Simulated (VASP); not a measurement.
# Be4AlFe (F-43m) in VASP: further runs

Be4AlFe is run at these levels: PBEsol; tasks: single point.

All numbers are computed with VASP 6.6.1; they aren't measurements. Logs are shortened: lines on timing, memory, paths and dates and some standing lists are left out, and cuts for length are marked.

### 1 The cell of the first run

The structure is cubic, space group F-43m (No. 216). Conventional cell: a = 5.869 Å, b = 5.869 Å, c = 5.869 Å, α = 90.00°, β = 90.00°, γ = 90.00°. Be (site symmetry 3m) has 6 Be at 2.04 to 2.11 Å and 3 Fe at 2.43 Å and 3 Al at 2.44 Å within 2.7 Å. Al (site symmetry -43m) has 12 Be at 2.44 Å and 4 Fe at 2.54 Å within 3.2 Å. Fe (site symmetry -43m) has 12 Be at 2.43 Å and 4 Al at 2.54 Å within 3.2 Å.

### 2 Single point, PBEsol, collinear spin, ferromagnetic start

INCAR

```
SYSTEM = Be4AlFe
PREC = Accurate ; ENCUT = 520
EDIFF = 1E-6 ; ISMEAR = -1
SIGMA = 0.1 ; LREAL = .False.
LASPH = .True. ; NELM = 150
ALGO = Normal ; ISIF = 2
LWAVE = .False. ; LCHARG = .False.
ISPIN = 2 ; MAGMOM = 0 0 0 0 0 2.4
LORBIT = 11 ; LMAXMIX = 4
GGA = PS ; NBANDS = 22
```

KPOINTS

```
regular mesh
0
Gamma
  7 7 7
  0 0 0
```

POSCAR

```
Be4AlFe
1.0
    0.0000000000      2.9346712742      2.9346712742
    2.9346712742      0.0000000000      2.9346712742
    2.9346712742      2.9346712742      0.0000000000
Be Al Fe
4 1 1
Direct
    0.8769080000      0.8769080000      0.3692760000
    0.8769080000      0.3692760000      0.8769080000
    0.3692760000      0.8769080000      0.8769080000
    0.8769080000      0.8769080000      0.8769080000
    0.5000000000      0.5000000000      0.5000000000
    0.2500000000      0.2500000000      0.2500000000
```

Potentials or basis: VASP PAW PBE potentials, release 64 (Be, Al, Fe).

Started as:

```
> cat potpaw_PBE.64/Be/POTCAR potpaw_PBE.64/Al/POTCAR potpaw_PBE.64/Fe/POTCAR > POTCAR
> mpirun -np 1 vasp_std > vasp.out
```

OUTCAR:

```text
SYSTEM = Be4AlFe
   PREC = Accurate
   ENCUT = 520
   EDIFF = 1E-6
   ISMEAR = -1
   LREAL = .False.
   LASPH = .True.
   NELM = 150
   ISIF = 2
   ISPIN = 2
   LORBIT = 11
   GGA = PS

 ion  position               nearest neighbor table
   1  0.877  0.877  0.369-   2 2.04   3 2.04   4 2.04   4 2.11   2 2.11   3 2.11   6 2.43   6 2.43
                             6 2.43   5 2.44   5 2.44   5 2.44
   2  0.877  0.369  0.877-   1 2.04   3 2.04   4 2.04   1 2.11   4 2.11   3 2.11   6 2.43   6 2.43
                             6 2.43   5 2.44   5 2.44   5 2.44
   3  0.369  0.877  0.877-   1 2.04   2 2.04   4 2.04   4 2.11   1 2.11   2 2.11   6 2.43   6 2.43
                             6 2.43   5 2.44   5 2.44   5 2.44
   4  0.877  0.877  0.877-   1 2.04   2 2.04   3 2.04   1 2.11   2 2.11   3 2.11   6 2.43   6 2.43
                             6 2.43   5 2.44   5 2.44   5 2.44
   5  0.500  0.500  0.500-   1 2.44   2 2.44   3 2.44   4 2.44   4 2.44   4 2.44   1 2.44   3 2.44
                             2 2.44   1 2.44   2 2.44   3 2.44   6 2.54   6 2.54   6 2.54   6 2.54
   6  0.250  0.250  0.250-   1 2.43   2 2.43   4 2.43   1 2.43   3 2.43   4 2.43   2 2.43   3 2.43
                             4 2.43   1 2.43   2 2.43   3 2.43   5 2.54   5 2.54   5 2.54   5 2.54

  LATTYP: Found a face centered cubic cell.
 ALAT       =     5.8693425484

  Lattice vectors:

 A1 = (   0.0000000000,   2.9346712742,   2.9346712742)
 A2 = (   2.9346712742,   0.0000000000,   2.9346712742)
 A3 = (   2.9346712742,   2.9346712742,   0.0000000000)

Analysis of symmetry for initial positions (statically):
=====================================================================
 Subroutine PRICEL returns:
 Original cell was already a primitive cell.

 Routine SETGRP: Setting up the symmetry group for a
 face centered cubic supercell.

 Subroutine GETGRP returns: Found 24 space group operations
 (whereof 24 operations were pure point group operations)
 out of a pool of 48 trial point group operations.

The static configuration has the point symmetry T_d .

Analysis of symmetry for dynamics (positions and initial velocities):
=====================================================================
 Subroutine PRICEL returns:
 Original cell was already a primitive cell.

 Routine SETGRP: Setting up the symmetry group for a
 face centered cubic supercell.

 Subroutine GETGRP returns: Found 24 space group operations
 (whereof 24 operations were pure point group operations)
 out of a pool of 48 trial point group operations.

The dynamic configuration has the point symmetry T_d .

Analysis of structural, dynamic, and magnetic symmetry:
=====================================================================
 Subroutine PRICEL returns:
 Original cell was already a primitive cell.

 Routine SETGRP: Setting up the symmetry group for a
 face centered cubic supercell.

 Subroutine GETGRP returns: Found 24 space group operations
 (whereof 24 operations were pure point group operations)
 out of a pool of 48 trial point group operations.

The overall configuration has the point symmetry T_d .

 Subroutine INISYM returns: Found 24 space group operations
 (whereof 24 operations are pure point group operations),
 and found     1 'primitive' translations

----------------------------------------------------------------------------------------

                                     Primitive cell

  volume of cell :      50.5485

  direct lattice vectors                    reciprocal lattice vectors
     0.000000000  2.934671274  2.934671274    -0.170376834  0.170376834  0.170376834
     2.934671274  0.000000000  2.934671274     0.170376834 -0.170376834  0.170376834
     2.934671274  2.934671274  0.000000000     0.170376834  0.170376834 -0.170376834

  length of vectors
     4.150251917  4.150251917  4.150251917     0.295101333  0.295101333  0.295101333

  position of ions in fractional coordinates (direct lattice)
     0.876908000  0.876908000  0.369276000
     0.876908000  0.369276000  0.876908000
     0.369276000  0.876908000  0.876908000
     0.876908000  0.876908000  0.876908000
     0.500000000  0.500000000  0.500000000
     0.250000000  0.250000000  0.250000000

  ion indices of the primitive-cell ions
   primitive index   ion index
                 1           1
                 2           2
                 3           3
                 4           4
                 5           5
                 6           6

[... 50 lines left out ...]
   total plane-waves  NPLWV =  32768
   dimension x,y,z NGX =    32 NGY =   32 NGZ =   32
   dimension x,y,z NGXF=    64 NGYF=   64 NGZF=   64
   ions per type =               4   1   1
   NGX,Y,Z   is equivalent  to a cutoff of  12.82, 12.82, 12.82 a.u.
   NGXF,Y,Z  is equivalent  to a cutoff of  25.64, 25.64, 25.64 a.u.
 SYSTEM =  Be4AlFe
   PREC   = accura    normal or accurate (medium, high low for compatibility)
   ISTART =      0    job   : 0-new  1-cont  2-samecut
   ICHARG =      2    charge: 1-file 2-atom 10-const
   ISPIN  =      2    spin polarized calculation?
   LNONCOLLINEAR =      F non collinear calculations
   LSORBIT =      F    spin-orbit coupling
   LASPH  =      T    aspherical Exc in radial PAW
   ENCUT  =  520.0 eV  38.22 Ry    6.18 a.u.   7.72  7.72  7.72*2*pi/ulx,y,z
   NELM   =    150;   NELMIN=  2; NELMDL= -5     # of ELM steps
   EDIFF  = 0.1E-05   stopping-criterion for ELM
   LREAL  =      F    real-space projection
   EDIFFG = 0.1E-04   stopping-criterion for IOM
   NSW    =      0    number of steps for IOM
   IBRION =     -1    ionic relax: 0-MD 1-quasi-New 2-CG
   NFREE  =      0    steps in history (QN), initial steepest desc. (CG)
   ISIF   =      2    stress and relaxation
   ISYM   =      2    0-nonsym 1-usesym 2-fastsym
   POTIM  = 0.5000    time-step for ionic-motion
   TEBEG  =    0.0;   TEEND  =   0.0 temperature during run
   PSTRESS=    0.0 pullay stress
   NELECT =      19.0000    total number of electrons
   NUPDOWN=      -1.0000    fix difference up-down
   EMIN   =  10.00;   EMAX   =-10.00  energy-range for DOS
   EFERMI =   0.00;   METHOD = LEGACY
   ISMEAR =    -1;   SIGMA  =   0.10  broadening in eV -4-tet -1-fermi 0-gaus
   EFERMI_NEDOS =   21; number of points for ismear=-14 and -15
   IALGO  =     38    algorithm
   IMIX   =      4    mixing-type and parameters
     AMIX     =   0.40;   BMIX     =  1.00
     AMIX_MAG =   1.60;   BMIX_MAG =  1.00
  volume/ion in A,a.u.               =       8.42        56.85
  Fermi-wavevector in a.u.,A,eV,Ry     =   1.181471  2.232657 18.992030  1.395875
  Thomas-Fermi vector in A             =   2.317744
   LORBIT       =     11    0 simple, 1 ext, 2 COOP (PROOUT), +10 PAW based schemes
   GGA     = PS    functional components
   LHFCALC =     F    Hartree Fock is set to
   AEXX    =    0.0000 exact exchange contribution
   IVDW    =     0    specifies the selected vdW correction
   LEPSILON=     F    determine dielectric tensor
   LRPA    =     F    only Hartree local field effects (RPA)
 spin polarized calculation
  energy-cutoff  :      520.00
  volume of cell :       50.55
 maximum number of plane-waves:      1374
   NGX = 15   NGY = 15   NGZ = 15

 number of electron      19.0000004 magnetization      -0.0014964

 number of electron      19.0000004 magnetization       0.0221660

 Free energy of the ion-electron system (eV)
  ---------------------------------------------------
  ext. energy  EPLUGINS =         0.00000000
  ---------------------------------------------------
  free energy    TOTEN  =       -30.49004171 eV

  energy without entropy =      -30.37238332  energy(sigma->0) =      -30.43121251

 E-fermi :   7.5058     XC(G=0): -11.6902

 val. band max:        7.5040084711   @ k =  -0.1429   0.1429   0.0000
 cond. band min:       7.5072453357   @ k =  -0.2857   0.1429   0.0000
 fundamental gap:      0.0032368646
 Fermi energy:         7.5057617502

 spin component 1

 k-point     1 :       0.0000    0.0000    0.0000
  band No.  band energies     occupation
      1      -3.2621      1.00000
      2       4.2502      1.00000
      3       4.3188      1.00000
      4       4.3188      1.00000
      5       4.3188      1.00000
      6       5.6500      1.00000
[... 469 lines left out ...]
     20      19.6880      0.00000
     21      20.3348      0.00000
 Fermi energy:         7.5057617502

 spin component 2

 k-point     1 :       0.0000    0.0000    0.0000
  band No.  band energies     occupation
      1      -3.2608      1.00000
      2       4.2524      1.00000
      3       4.3243      1.00000
      4       4.3243      1.00000
      5       4.3243      1.00000
      6       5.6619      1.00000
[... 469 lines left out ...]
     20      19.6905      0.00000
     21      20.3359      0.00000
 [bands above 21 left out]

------------------------ aborting loop because EDIFF is reached ----------------------------------------

  FORCE on cell =-STRESS in cart. coord.  units (eV):
  Direction    XX          YY          ZZ          XY          YZ          ZX
  --------------------------------------------------------------------------------------
  -------------------------------------------------------------------------------------
  Total        2.3760644      2.3760644      2.3760644     -0.0000000      0.0000000     -0.0000000
  in kB       75.3113460     75.3113460     75.3113460     -0.0000000      0.0000000     -0.0000000
  external PRESSURE =      75.3113460 kB  Pullay stress =       0.0000000 kB

 VOLUME and BASIS-vectors are now :
 -----------------------------------------------------------------------------
  energy-cutoff  :      520.00
  volume of cell :       50.55
      direct lattice vectors                 reciprocal lattice vectors
     0.000000000  2.934671274  2.934671274    -0.170376834  0.170376834  0.170376834
     2.934671274  0.000000000  2.934671274     0.170376834 -0.170376834  0.170376834
     2.934671274  2.934671274  0.000000000     0.170376834  0.170376834 -0.170376834

 POSITION                                       TOTAL-FORCE (eV/Angst)
 -----------------------------------------------------------------------------------
      3.65714      3.65714      5.14687         0.015590      0.015590     -0.015590
      3.65714      5.14687      3.65714         0.015590     -0.015590      0.015590
      5.14687      3.65714      3.65714        -0.015590      0.015590      0.015590
      5.14687      5.14687      5.14687        -0.015590     -0.015590     -0.015590
      2.93467      2.93467      2.93467         0.000000      0.000000      0.000000
      1.46734      1.46734      1.46734         0.000000      0.000000      0.000000
 -----------------------------------------------------------------------------------
    total drift:                                0.000000      0.000000      0.000000

  FREE ENERGIE OF THE ION-ELECTRON SYSTEM (eV)
  ---------------------------------------------------
  free  energy   TOTEN  =       -30.4900417105 eV

  energy  without entropy=      -30.3723833165  energy(sigma->0) =      -30.43121251

 total charge

# of ion       s       p       d       tot
------------------------------------------
    1        0.455   0.873   0.000   1.327
    2        0.455   0.873   0.000   1.327
    3        0.455   0.873   0.000   1.327
    4        0.455   0.873   0.000   1.327
    5        0.371   0.463   0.000   0.834
    6        0.441   0.605   6.462   7.508
--------------------------------------------------
tot          2.631   4.558   6.462  13.651

 magnetization (x)

# of ion       s       p       d       tot
------------------------------------------
    1       -0.000   0.000   0.000   0.000
    2       -0.000   0.000   0.000   0.000
    3       -0.000   0.000   0.000   0.000
    4       -0.000   0.000   0.000   0.000
    5       -0.000  -0.000   0.000  -0.000
    6        0.000   0.001   0.019   0.020
--------------------------------------------------
tot         -0.000   0.001   0.019   0.021
```

It took 4.6 min on 1 thread of AMD EPYC 7R13, shared host; peak memory 0.19 GiB.

What came out:

```
Free energy                                           : -30.4900 eV
Pressure                                              : 7.5 GPa
Largest force                                         : 0.027 eV/Å
Net moment                                            : 0.02 μB per cell
Valence electrons inside the program's atomic spheres : Be 1.33; Al 0.83; Fe 7.51
```

Forces on the atoms (eV/Å):
```
Be   0.016  0.016 -0.016
Be   0.016 -0.016  0.016
Be  -0.016  0.016  0.016
Be  -0.016 -0.016 -0.016
Al   0.000  0.000  0.000
Fe   0.000  0.000  0.000
```

Caveat: the starting moments collapsed, and a magnetic state may lie lower; the PAW data sets were made with another functional, which shifts forces and pressure a little.

### 3 Single point, PBEsol, collinear spin, ferromagnetic start

This run uses another cell than the first one, of 8.69 Å³/atom, 1.032 times its volume.

INCAR

```
  ALGO = Normal
  EDIFF = 1E-6
  ENCUT = 520
  GGA = PS
  ISIF = 2
  ISMEAR = -1
  ISPIN = 2
  LASPH = T
  LCHARG = T
  LELF = T
  LMAXMIX = 4
  LORBIT = 11
  LREAL = F
  LVHAR = T
  LWAVE = F
  MAGMOM = 0 0 0 0 0 2.4
  NBANDS = 22
  NELM = 150
  PREC = Accurate
  SIGMA = 0.1
```

KPOINTS

```
k-points
0
Gamma
  7 7 7
```

Changes to POSCAR since step 2:

```diff
@@ -2,5 +2,5 @@
 1.0
-    0.0000000000      2.9346712742      2.9346712742
-    2.9346712742      0.0000000000      2.9346712742
-    2.9346712742      2.9346712742      0.0000000000
+    0.0000000000      2.9652429668      2.9652429668
+    2.9652429668      0.0000000000      2.9652429668
+    2.9652429668      2.9652429668      0.0000000000
 Be Al Fe
```

Potentials or basis: VASP PAW PBE potentials, release 64 (Be, Al, Fe).

Started as:

```
> cat potpaw_PBE.64/Be/POTCAR potpaw_PBE.64/Al/POTCAR potpaw_PBE.64/Fe/POTCAR > POTCAR
> mpirun -np 1 vasp_std > vasp.out
```

Wall time 2.3 min (1 thread of AMD EPYC 7R13, shared host); peak memory 0.19 GiB.

The run converged. Its results:

```yaml
Free_energy: -30.5379 eV
Pressure: 2.2 GPa
Largest_force: 0.031 eV/Å
Net_moment: 0.46 μB per cell
Site_moments: Be +0.00; Al -0.00; Fe +0.43 μB
Valence_electrons_inside_the_program's_atomic_spheres: Be 1.29; Al 0.82; Fe 7.44
```

Forces on the atoms (eV/Å):
```
Be   0.018  0.018 -0.018
Be   0.018 -0.018  0.018
Be  -0.018  0.018  0.018
Be  -0.018 -0.018 -0.018
Al   0.000  0.000  0.000
Fe   0.000  0.000  0.000
```

Levels at points of the mesh, in eV from the Fermi level:
Spin up:
| k point | band 6 | band 7 | band 8 | band 9 | band 10 | band 11 | band 12 | band 13 | band 14 | band 15 |
| --- | --- | --- | --- | --- | --- | --- | --- | --- | --- | --- |
| (0.00, 0.00, 0.00) | -1.93 | -1.93 | 0.19 | 0.19 | 0.19 | 3.30 | 3.64 | 3.64 | 3.64 | 4.30 |
Spin down:
| k point | band 7 | band 8 | band 9 | band 10 | band 11 | band 12 |
| --- | --- | --- | --- | --- | --- | --- |
| (0.00, 0.00, 0.00) | -1.67 | 0.34 | 0.34 | 0.34 | 3.36 | 3.80 |

Caveat: the PAW data sets were made with another functional, which shifts forces and pressure a little.

### 4 Single point, PBEsol, collinear spin, ferromagnetic start

This run uses another cell than the first one, of 8.96 Å³/atom, 1.063 times its volume.

INCAR

```
PREC = Accurate
ENCUT = 520
EDIFF = 1E-6
ISMEAR = -1
SIGMA = 0.1
LREAL = F
LASPH = T
NELM = 150
ALGO = Normal
ISIF = 2
LWAVE = F
LCHARG = F
ISPIN = 2
MAGMOM = 0 0 0 0 0 2.4
LORBIT = 11
LMAXMIX = 4
GGA = PS
NBANDS = 22
```

KPOINTS

```
regular mesh
0
Gamma
  7 7 7
```

Changes to POSCAR since step 3:

```diff
@@ -2,5 +2,5 @@
 1.0
-    0.0000000000      2.9652429668      2.9652429668
-    2.9652429668      0.0000000000      2.9652429668
-    2.9652429668      2.9652429668      0.0000000000
+    0.0000000000      2.9951969433      2.9951969433
+    2.9951969433      0.0000000000      2.9951969433
+    2.9951969433      2.9951969433      0.0000000000
 Be Al Fe
```

Started as:

```
> cat potpaw_PBE.64/Be/POTCAR potpaw_PBE.64/Al/POTCAR potpaw_PBE.64/Fe/POTCAR > POTCAR
> mpirun -np 1 vasp_std > vasp.out
```

Run time: 2.2 min. Hardware: 1 thread of AMD EPYC 7R13, shared host; peak memory 0.19 GiB.

Results (log left out):

```
Free energy                                           : -30.5367 eV
Pressure                                              : -2.4 GPa
Largest force                                         : 0.029 eV/Å
Net moment                                            : 0.61 μB per cell
Site moments                                          : Be +0.00; Al -0.00; Fe +0.58 μB
Valence electrons inside the program's atomic spheres : Be 1.25; Al 0.80; Fe 7.38
```

Forces in eV/Å, atoms in the order of the input:
```
Be   0.017  0.017 -0.017
Be   0.017 -0.017  0.017
Be  -0.017  0.017  0.017
Be  -0.017 -0.017 -0.017
Al   0.000  0.000  0.000
Fe   0.000  0.000  0.000
```

Levels at points of the mesh, in eV from the Fermi level:
Spin up:
```csv
k point,band 7,band 8,band 9,band 10,band 11,band 12,band 13,band 14
"(0.00, 0.00, 0.00)",-1.92,0.14,0.14,0.14,3.07,3.46,3.46,3.46
```
Spin down:
| k point | band 7 | band 8 | band 9 | band 10 | band 11 | band 12 |
| --- | --- | --- | --- | --- | --- | --- |
| (0.00, 0.00, 0.00) | -1.58 | 0.34 | 0.34 | 0.34 | 3.14 | 3.67 |

Caveat: the PAW data sets were made with another functional, which shifts forces and pressure a little.

(Continued in part 2 of 2.)
